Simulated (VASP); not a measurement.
# Mg3Sc (Pm-3m) in VASP: further runs, part 2 of 3

VASP 6.6.1.

### 3 Single point, PBEsol

This run uses another cell than the first one, of 23.90 Å³/atom, 1.040 times its volume.

INCAR reads:

```
PREC = Accurate
ENCUT = 520
EDIFF = 1E-6
ISMEAR = 1
SIGMA = 0.15
LREAL = False
LASPH = True
NELM = 100
ALGO = Normal
ISIF = 2
LWAVE = False
LCHARG = False
GGA = PS
NBANDS = 16
```

KPOINTS reads:

```
regular mesh
0
Gamma
  5 5 5
```

POSCAR reads:

```
Mg3Sc
1.0
    4.5725342844      0.0000000000      0.0000000000
    0.0000000000      4.5725342844      0.0000000000
    0.0000000000      0.0000000000      4.5725342844
Mg Sc
3 1
Direct
    0.5000000000      0.5000000000      0.0000000000
    0.5000000000      0.0000000000      0.5000000000
    0.0000000000      0.5000000000      0.5000000000
    0.0000000000      0.0000000000      0.0000000000
```

Potentials or basis: VASP PAW PBE potentials, release 64 (Mg, Sc_sv).

On the command line:

```bash
$ cat potpaw_PBE.64/Mg/POTCAR potpaw_PBE.64/Sc_sv/POTCAR > POTCAR
$ mpirun -np 1 vasp_std > vasp.out
```

OUTCAR:

```text
PREC = Accurate
   ENCUT = 520
   EDIFF = 1E-6
   ISMEAR = 1
   LREAL = False
   LASPH = True
   NELM = 100
   ISIF = 2
   GGA = PS

 ion  position               nearest neighbor table
   1  0.500  0.500  0.000-   2 3.23   3 3.23   4 3.23   2 3.23   3 3.23   2 3.23   4 3.23   2 3.23
                             3 3.23   4 3.23   3 3.23   4 3.23
   2  0.500  0.000  0.500-   1 3.23   3 3.23   4 3.23   1 3.23   4 3.23   1 3.23   3 3.23   1 3.23
                             3 3.23   4 3.23   4 3.23   3 3.23
   3  0.000  0.500  0.500-   1 3.23   2 3.23   4 3.23   1 3.23   4 3.23   2 3.23   4 3.23   4 3.23
                             1 3.23   2 3.23   1 3.23   2 3.23
   4  0.000  0.000  0.000-   1 3.23   2 3.23   3 3.23   2 3.23   3 3.23   1 3.23   3 3.23   3 3.23
                             1 3.23   2 3.23   2 3.23   1 3.23

  LATTYP: Found a simple cubic cell.
 ALAT       =     4.5725342844

  Lattice vectors:

 A1 = (   4.5725342844,   0.0000000000,   0.0000000000)
 A2 = (   0.0000000000,   4.5725342844,   0.0000000000)
 A3 = (   0.0000000000,   0.0000000000,   4.5725342844)

Analysis of symmetry for initial positions (statically):
=====================================================================
 Subroutine PRICEL returns:
 Original cell was already a primitive cell.

 Routine SETGRP: Setting up the symmetry group for a
 simple cubic supercell.

 Subroutine GETGRP returns: Found 48 space group operations
 (whereof 48 operations were pure point group operations)
 out of a pool of 48 trial point group operations.

The static configuration has the point symmetry O_h .

Analysis of symmetry for dynamics (positions and initial velocities):
=====================================================================
 Subroutine PRICEL returns:
 Original cell was already a primitive cell.

 Routine SETGRP: Setting up the symmetry group for a
 simple cubic supercell.

 Subroutine GETGRP returns: Found 48 space group operations
[... 114 lines left out ...]
  Fermi-wavevector in a.u.,A,eV,Ry     =   0.920593  1.739668 11.530813  0.847491
  Thomas-Fermi vector in A             =   2.045915
   LORBIT       =      0    0 simple, 1 ext, 2 COOP (PROOUT), +10 PAW based schemes
   GGA     = PS    functional components
   LHFCALC =     F    Hartree Fock is set to
   AEXX    =    0.0000 exact exchange contribution
   IVDW    =     0    specifies the selected vdW correction
   LEPSILON=     F    determine dielectric tensor
   LRPA    =     F    only Hartree local field effects (RPA)
 non-spin polarized calculation
 Methfessel and Paxton  Order N= 1 SIGMA  =   0.15
  energy-cutoff  :      520.00
  volume of cell :       95.60
 maximum number of plane-waves:      2596
 NGX is ok and might be reduce to    36
   NGX = 17   NGY = 17   NGZ = 17

 number of electron      17.0000005 magnetization

 Free energy of the ion-electron system (eV)
  ---------------------------------------------------
  ext. energy  EPLUGINS =         0.00000000
  ---------------------------------------------------
  free energy    TOTEN  =       -11.87721913 eV

  energy without entropy =      -11.88057661  energy(sigma->0) =      -11.87833829

 E-fermi :   2.6541     XC(G=0):  -8.8438

 val. band max:        2.5960747411   @ k =   0.2000   0.2000   0.0000
 cond. band min:       2.6580297763   @ k =   0.4000   0.0000   0.0000
 fundamental gap:      0.0619550352
 Fermi energy:         2.6541230738

 k-point     1 :       0.0000    0.0000    0.0000
  band No.  band energies     occupation
      1     -47.1235      2.00000
      2     -25.8352      2.00000
      3     -25.8352      2.00000
      4     -25.8352      2.00000
      5      -3.6929      2.00000
      6       1.9156      2.00000
[... 167 lines left out ...]
      3     -25.8393      2.00000
      4     -25.8393      2.00000
      5      -0.4293      2.00000
      6       0.7080      2.00000
[... 8 lines left out ...]
     15       5.9869      0.00000
     16       5.9869      0.00000

------------------------ aborting loop because EDIFF is reached ----------------------------------------

  FORCE on cell =-STRESS in cart. coord.  units (eV):
  Direction    XX          YY          ZZ          XY          YZ          ZX
  --------------------------------------------------------------------------------------
  -------------------------------------------------------------------------------------
  Total       -1.5590184     -1.5590184     -1.5590184     -0.0000000      0.0000000     -0.0000000
  in kB      -26.1270827    -26.1270827    -26.1270827     -0.0000000      0.0000000     -0.0000000
  external PRESSURE =     -26.1270827 kB  Pullay stress =       0.0000000 kB

 VOLUME and BASIS-vectors are now :
 -----------------------------------------------------------------------------
  energy-cutoff  :      520.00
  volume of cell :       95.60
      direct lattice vectors                 reciprocal lattice vectors
     4.572534284  0.000000000  0.000000000     0.218697103  0.000000000  0.000000000
     0.000000000  4.572534284  0.000000000     0.000000000  0.218697103  0.000000000
     0.000000000  0.000000000  4.572534284     0.000000000  0.000000000  0.218697103

 POSITION                                       TOTAL-FORCE (eV/Angst)
 -----------------------------------------------------------------------------------
      2.28627      2.28627      0.00000         0.000000      0.000000      0.000000
      2.28627      0.00000      2.28627         0.000000      0.000000      0.000000
      0.00000      2.28627      2.28627         0.000000      0.000000      0.000000
      0.00000      0.00000      0.00000         0.000000      0.000000      0.000000
 -----------------------------------------------------------------------------------
    total drift:                               -0.000000     -0.000000     -0.000000

  FREE ENERGIE OF THE ION-ELECTRON SYSTEM (eV)
  ---------------------------------------------------
  free  energy   TOTEN  =       -11.8772191278 eV

  energy  without entropy=      -11.8805766108  energy(sigma->0) =      -11.87833829
```

OSZICAR:

```text
N       E                     dE             d eps       ncg     rms          rms(c)
DAV:   1     0.792370816150E+02    0.79237E+02   -0.65277E+03   336   0.864E+02
DAV:   2    -0.104386928258E+02   -0.89676E+02   -0.86831E+02   320   0.250E+02
DAV:   3    -0.129703080096E+02   -0.25316E+01   -0.24684E+01   496   0.437E+01
DAV:   4    -0.130400459040E+02   -0.69738E-01   -0.69522E-01   376   0.727E+00
DAV:   5    -0.130424223996E+02   -0.23765E-02   -0.23759E-02   520   0.121E+00    0.548E+00
DAV:   6    -0.119644205708E+02    0.10780E+01   -0.42463E+00   536   0.196E+01    0.145E+00
DAV:   7    -0.119123407529E+02    0.52080E-01   -0.24323E-01   480   0.418E+00    0.945E-01
DAV:   8    -0.118817163336E+02    0.30624E-01   -0.11399E-01   512   0.296E+00    0.457E-01
DAV:   9    -0.118794955177E+02    0.22208E-02   -0.54561E-02   496   0.248E+00    0.253E-01
DAV:  10    -0.118773437039E+02    0.21518E-02   -0.13828E-02   512   0.118E+00    0.671E-02
DAV:  11    -0.118772204204E+02    0.12328E-03   -0.52410E-04   512   0.223E-01    0.103E-02
DAV:  12    -0.118772187397E+02    0.16807E-05   -0.37455E-05   544   0.320E-02    0.256E-03
DAV:  13    -0.118772191278E+02   -0.38808E-06   -0.29104E-06   400   0.175E-02
   1 F= -.11877219E+02 E0= -.11878338E+02  d E =0.335748E-02
```

Wall time 15 s (1 thread of AMD EPYC 9R45 (Zen 5), shared host); peak memory 0.17 GiB.

What came out:

```
Free energy            : -11.8772 eV
Pressure               : -2.6 GPa
Band gap on the k mesh : none (metal or under the smearing width)
```

Levels at points of the mesh, in eV from the Fermi level:
```csv
k point,band 6,band 7,band 8,band 9,band 10,band 11
"(0.00, 0.00, 0.00)",-0.74,-0.74,0.32,0.32,0.32,1.19
```

Caveat: the PAW data sets were made with another functional, which shifts forces and pressure a little.

### 4 Single point, PBEsol

This run uses another cell than the first one, of 24.82 Å³/atom, 1.080 times its volume.

INCAR reads:

```
SYSTEM = Mg3Sc
ALGO     = Normal         ! electronic algorithm
EDIFF    = 1E-7           ! SCF threshold, eV
ENCUT    = 520            ! plane-wave cutoff, eV
GGA      = PS             ! functional
ISIF     = 2              ! what is computed and relaxed
ISMEAR   = 1              ! smearing method
LASPH    = .TRUE.         ! aspherical terms in the spheres
LCHARG   = .FALSE.        ! write CHGCAR
LREAL    = .FALSE.        ! projectors in reciprocal space
LWAVE    = .FALSE.        ! write WAVECAR
NBANDS   = 16             ! bands
NELM     = 80             ! most SCF steps
PREC     = Accurate       ! precision mode
SIGMA    = 0.15           ! smearing width, eV
```

KPOINTS reads:

```
k-points
0
G
  5 5 5
  0 0 0
```

POSCAR reads:

```
Mg3Sc
1.0
    4.6304206103      0.0000000000      0.0000000000
    0.0000000000      4.6304206103      0.0000000000
    0.0000000000      0.0000000000      4.6304206103
Mg Sc
3 1
Direct
    0.5000000000      0.5000000000      0.0000000000
    0.5000000000      0.0000000000      0.5000000000
    0.0000000000      0.5000000000      0.5000000000
    0.0000000000      0.0000000000      0.0000000000
```

Potentials or basis: VASP PAW PBE potentials, release 64 (Mg, Sc_sv).

On the command line:

```bash
$ cat potpaw_PBE.64/Mg/POTCAR potpaw_PBE.64/Sc_sv/POTCAR > POTCAR
$ mpirun -np 1 vasp_std > vasp.out
```

OUTCAR:

```text
SYSTEM = Mg3Sc
   EDIFF = 1E-7
   ENCUT = 520
   GGA = PS
   ISIF = 2
   ISMEAR = 1
   LASPH = .TRUE.
   LREAL = .FALSE.
   NELM = 80
   PREC = Accurate

 ion  position               nearest neighbor table
   1  0.500  0.500  0.000-   2 3.27   3 3.27   4 3.27   2 3.27   3 3.27   2 3.27   4 3.27   2 3.27
                             3 3.27   4 3.27   3 3.27   4 3.27
   2  0.500  0.000  0.500-   1 3.27   3 3.27   4 3.27   1 3.27   4 3.27   1 3.27   3 3.27   1 3.27
                             3 3.27   4 3.27   4 3.27   3 3.27
[... 380 lines left out ...]
  --------------------------------------------------------------------------------------
  -------------------------------------------------------------------------------------
  Total       -2.3902350     -2.3902350     -2.3902350     -0.0000000     -0.0000000      0.0000000
  in kB      -38.5735713    -38.5735713    -38.5735713     -0.0000000     -0.0000000      0.0000000
  external PRESSURE =     -38.5735713 kB  Pullay stress =       0.0000000 kB

 VOLUME and BASIS-vectors are now :
 -----------------------------------------------------------------------------
  energy-cutoff  :      520.00
  volume of cell :       99.28
      direct lattice vectors                 reciprocal lattice vectors
     4.630420610  0.000000000  0.000000000     0.215963102  0.000000000  0.000000000
     0.000000000  4.630420610  0.000000000     0.000000000  0.215963102  0.000000000
     0.000000000  0.000000000  4.630420610     0.000000000  0.000000000  0.215963102

 POSITION                                       TOTAL-FORCE (eV/Angst)
 -----------------------------------------------------------------------------------
      2.31521      2.31521      0.00000         0.000000      0.000000      0.000000
      2.31521      0.00000      2.31521         0.000000      0.000000      0.000000
      0.00000      2.31521      2.31521         0.000000      0.000000      0.000000
      0.00000      0.00000      0.00000         0.000000      0.000000      0.000000
 -----------------------------------------------------------------------------------
    total drift:                               -0.000000     -0.000000     -0.000000

  FREE ENERGIE OF THE ION-ELECTRON SYSTEM (eV)
  ---------------------------------------------------
  free  energy   TOTEN  =       -11.8026899684 eV

  energy  without entropy=      -11.8055928474  energy(sigma->0) =      -11.80365759
```

OSZICAR:

```text
N       E                     dE             d eps       ncg     rms          rms(c)
DAV:   1     0.818755092436E+02    0.81876E+02   -0.63913E+03   328   0.859E+02
DAV:   2    -0.980730046564E+01   -0.91683E+02   -0.88500E+02   336   0.255E+02
DAV:   3    -0.129293983223E+02   -0.31221E+01   -0.29814E+01   504   0.446E+01
DAV:   4    -0.130030709362E+02   -0.73673E-01   -0.73106E-01   376   0.685E+00
DAV:   5    -0.130047620988E+02   -0.16912E-02   -0.16894E-02   520   0.977E-01    0.543E+00
DAV:   6    -0.118943488316E+02    0.11104E+01   -0.44643E+00   512   0.197E+01    0.150E+00
DAV:   7    -0.118397709192E+02    0.54578E-01   -0.29163E-01   504   0.463E+00    0.950E-01
DAV:   8    -0.118092647747E+02    0.30506E-01   -0.14096E-01   512   0.333E+00    0.535E-01
DAV:   9    -0.118052918264E+02    0.39729E-02   -0.73038E-02   504   0.281E+00    0.267E-01
DAV:  10    -0.118028245657E+02    0.24673E-02   -0.15822E-02   512   0.123E+00    0.706E-02
DAV:  11    -0.118026942533E+02    0.13031E-03   -0.56265E-04   504   0.223E-01    0.140E-02
DAV:  12    -0.118026898464E+02    0.44069E-05   -0.53684E-05   544   0.444E-02    0.274E-03
DAV:  13    -0.118026901474E+02   -0.30101E-06   -0.34230E-06   544   0.181E-02    0.429E-03
DAV:  14    -0.118026899653E+02    0.18214E-06   -0.11396E-06   464   0.111E-02    0.204E-04
DAV:  15    -0.118026899684E+02   -0.31723E-08   -0.26573E-08   200   0.104E-03
   1 F= -.11802690E+02 E0= -.11803658E+02  d E =0.290288E-02
```

It took 15 s on 1 thread of AMD EPYC 9R45 (Zen 5), shared host; peak memory 0.17 GiB.

Results:

```yaml
Free_energy: -11.8027 eV
Pressure: -3.9 GPa
Band_gap_on_the_k_mesh: none (metal or under the smearing width)
```

Caveat: the PAW data sets were made with another functional, which shifts forces and pressure a little.

(Part 2 of 3 ends here.)
